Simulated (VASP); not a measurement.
# TiCd (P4/nmm) in VASP: further runs, part 2 of 2

VASP 6.6.1. Earlier steps stand in the parts before.

### Step 4. Single point, r2SCAN

This run uses another cell than the first one, of 19.13 Å³/atom, 1.041 times its volume.

The input, POSCAR:

```
TiCd
1.0
    2.9087706000      0.0000000000      0.0000000000
    0.0000000000      2.9087706000      0.0000000000
    0.0000000000      0.0000000000      9.0458740500
Ti Cd
2 2
Direct
    0.0000000000      0.5000000000      0.6086886165
    0.5000000000      0.0000000000      0.3913113835
    0.0000000000      0.5000000000      0.1339118154
    0.5000000000      0.0000000000      0.8660881846
```

The input, INCAR.step1:

```
SYSTEM = TiCd
PREC = Accurate
ENCUT = 520
ISMEAR = -1
SIGMA = 0.1
LREAL = .FALSE.
LASPH = .TRUE.
NELM = 100
NBANDS = 32
GGA = PE
ALGO = Normal
EDIFF = 1E-4
LWAVE = .TRUE.
LCHARG = .FALSE.
```

The input, INCAR.step2:

```
SYSTEM = TiCd
PREC = Accurate
ENCUT = 520
EDIFF = 1E-7
ISMEAR = -1
SIGMA = 0.1
LREAL = .FALSE.
LASPH = .TRUE.
NELM = 100
ALGO = Normal
ISIF = 2
LWAVE = .FALSE.
LCHARG = .TRUE.
METAGGA = R2SCAN
LMIXTAU = .TRUE.
LELF = .TRUE.
LVHAR = .TRUE.
NBANDS = 32
ISTART = 1
```

The input, KPOINTS:

```
Automatic mesh
0
G
  12 12 4
  0 0 0
```

Potentials or basis: VASP PAW PBE potentials, release 64 (Ti_sv, Cd).

Run with:

```console
$ cat potpaw_PBE.64/Ti_sv/POTCAR potpaw_PBE.64/Cd/POTCAR > POTCAR
$ cp INCAR.step1 INCAR
$ mpirun -np 1 vasp_std > vasp.out
$ cp INCAR.step2 INCAR
$ mpirun -np 1 vasp_std > vasp.out
```

OUTCAR:

```text
SYSTEM = TiCd
   PREC = Accurate
   ENCUT = 520
   EDIFF = 1E-7
   ISMEAR = -1
   LREAL = .FALSE.
   LASPH = .TRUE.
   NELM = 100
   ISIF = 2
   METAGGA = R2SCAN
   ISTART = 1

 ion  position               nearest neighbor table
   1  0.000  0.500  0.609-   2 2.85   2 2.85   2 2.85   2 2.85   4 3.11   4 3.11   4 3.11   4 3.11

   2  0.500  0.000  0.391-   1 2.85   1 2.85   1 2.85   1 2.85   3 3.11   3 3.11   3 3.11   3 3.11

[... 1045 lines left out ...]
  FORCE on cell =-STRESS in cart. coord.  units (eV):
  Direction    XX          YY          ZZ          XY          YZ          ZX
  --------------------------------------------------------------------------------------
  -------------------------------------------------------------------------------------
  Total       -0.7109834     -0.7109834     -0.5038505      0.0000000      0.0000000      0.0000000
  in kB      -14.8833447    -14.8833447    -10.5473372      0.0000000      0.0000000      0.0000000
  external PRESSURE =     -13.4380089 kB  Pullay stress =       0.0000000 kB

 VOLUME and BASIS-vectors are now :
 -----------------------------------------------------------------------------
  energy-cutoff  :      520.00
  volume of cell :       76.54
      direct lattice vectors                 reciprocal lattice vectors
     2.908770600  0.000000000  0.000000000     0.343787853  0.000000000  0.000000000
     0.000000000  2.908770600  0.000000000     0.000000000  0.343787853  0.000000000
     0.000000000  0.000000000  9.045874050     0.000000000  0.000000000  0.110547637

 POSITION                                       TOTAL-FORCE (eV/Angst)
 -----------------------------------------------------------------------------------
      0.00000      1.45439      5.50612         0.000000      0.000000      0.005041
      1.45439      0.00000      3.53975        -0.000000      0.000000     -0.005041
      0.00000      1.45439      1.21135         0.000000      0.000000      0.000488
      1.45439      0.00000      7.83452        -0.000000      0.000000     -0.000488
 -----------------------------------------------------------------------------------
    total drift:                                0.000000      0.000000      0.000000

  FREE ENERGIE OF THE ION-ELECTRON SYSTEM (eV)
  ---------------------------------------------------
  free  energy   TOTEN  =       -66.4501385861 eV

  energy  without entropy=      -66.3746790762  energy(sigma->0) =      -66.41240883
```

OSZICAR.step1:

```text
N       E                     dE             d eps       ncg     rms          rms(c)
DAV:   1     0.561507938224E+03    0.56151E+03   -0.24720E+04  5376   0.175E+03
DAV:   2     0.294855988390E+02   -0.53202E+03   -0.51407E+03  5568   0.518E+02
DAV:   3    -0.174440346336E+02   -0.46930E+02   -0.45831E+02  8640   0.140E+02
DAV:   4    -0.203452061951E+02   -0.29012E+01   -0.28878E+01  6944   0.286E+01
DAV:   5    -0.205183940893E+02   -0.17319E+00   -0.17317E+00  7336   0.480E+00    0.120E+01
DAV:   6    -0.176032360236E+02    0.29152E+01   -0.84163E+00  5936   0.229E+01    0.582E+00
DAV:   7    -0.174530310483E+02    0.15020E+00   -0.12704E+00  7024   0.691E+00    0.295E+00
DAV:   8    -0.174592311656E+02   -0.62001E-02   -0.12126E-01  7920   0.275E+00    0.143E+00
DAV:   9    -0.174504348541E+02    0.87963E-02   -0.37601E-02  7320   0.148E+00    0.270E-01
DAV:  10    -0.174510769973E+02   -0.64214E-03   -0.74016E-03  6288   0.591E-01    0.969E-02
DAV:  11    -0.174511873774E+02   -0.11038E-03   -0.74846E-04  6872   0.175E-01    0.394E-02
DAV:  12    -0.174512049769E+02   -0.17599E-04   -0.34937E-05  3072   0.509E-02
   1 F= -.17451205E+02 E0= -.17409375E+02  d E =-.836590E-01
```

Wall time 19 min (1 thread of Oxide Virtual Turin-like, shared host); peak memory 0.29 GiB.

What came out:

```
Free energy            : -66.4501 eV
Pressure               : -1.3 GPa
Largest force          : 0.005 eV/Å
Band gap on the k mesh : zero (band 24 reaches 6.22 eV, above the bottom of band 25 at 5.34 eV)
```

Forces in eV/Å, atoms in the order of the input:
```
Ti   0.000  0.000  0.005
Ti   0.000  0.000 -0.005
Cd   0.000  0.000  0.000
Cd   0.000  0.000  0.000
```

Stress tensor (GPa, compression positive):
```
-1.49  0.00  0.00
 0.00 -1.49  0.00
 0.00  0.00 -1.05
```

Levels at points of the mesh, in eV from the Fermi level:
| k point | band 22 | band 23 | band 24 | band 25 | band 26 | band 27 |
| --- | --- | --- | --- | --- | --- | --- |
| (0.00, 0.00, 0.00) | -2.01 | -1.53 | -0.50 | 0.04 | 1.28 | 1.28 |
| (0.50, 0.00, 0.00) | -2.47 | -1.20 | -1.20 | 0.27 | 0.27 | 1.16 |
| (0.50, 0.50, 0.00) | -1.43 | 0.75 | 0.75 | 0.89 | 0.89 | 2.20 |
| (0.00, 0.00, 0.50) | -3.06 | -1.53 | -0.91 | 0.04 | 1.29 | 1.29 |
| (0.50, 0.00, 0.50) | -2.19 | -1.61 | -1.61 | 0.30 | 0.30 | 1.16 |
| (0.50, 0.50, 0.50) | -1.26 | -0.21 | -0.21 | 2.16 | 2.16 | 2.61 |

Caveat: the PAW data sets were made with another functional, which shifts forces and pressure a little.

### Step 5. The runs side by side

```csv
cell,gap on the mesh (eV),pressure (GPa),largest force (eV/Å)
"a = 2.870, b = 2.870, c = 8.926 Å, 4 atoms",none,2.4,-
"a = 2.890, b = 2.890, c = 8.986 Å, 4 atoms",none,0.4,0.01
"a = 2.909, b = 2.909, c = 9.046 Å, 4 atoms",none,-1.3,0.01
```

Alike in all rows: task single point; level r2SCAN; potentials or basis VASP PAW PBE potentials, release 64 (Ti_sv, Cd); no spin polarisation; k mesh 12 × 12 × 4; cutoff (eV) 520; smearing fermi-dirac 0.1 eV.

Caveats: the PAW data sets were made with another functional, which shifts forces and pressure a little.

Total energies depend on the potentials used, so only differences within one code and one set of settings carry meaning.
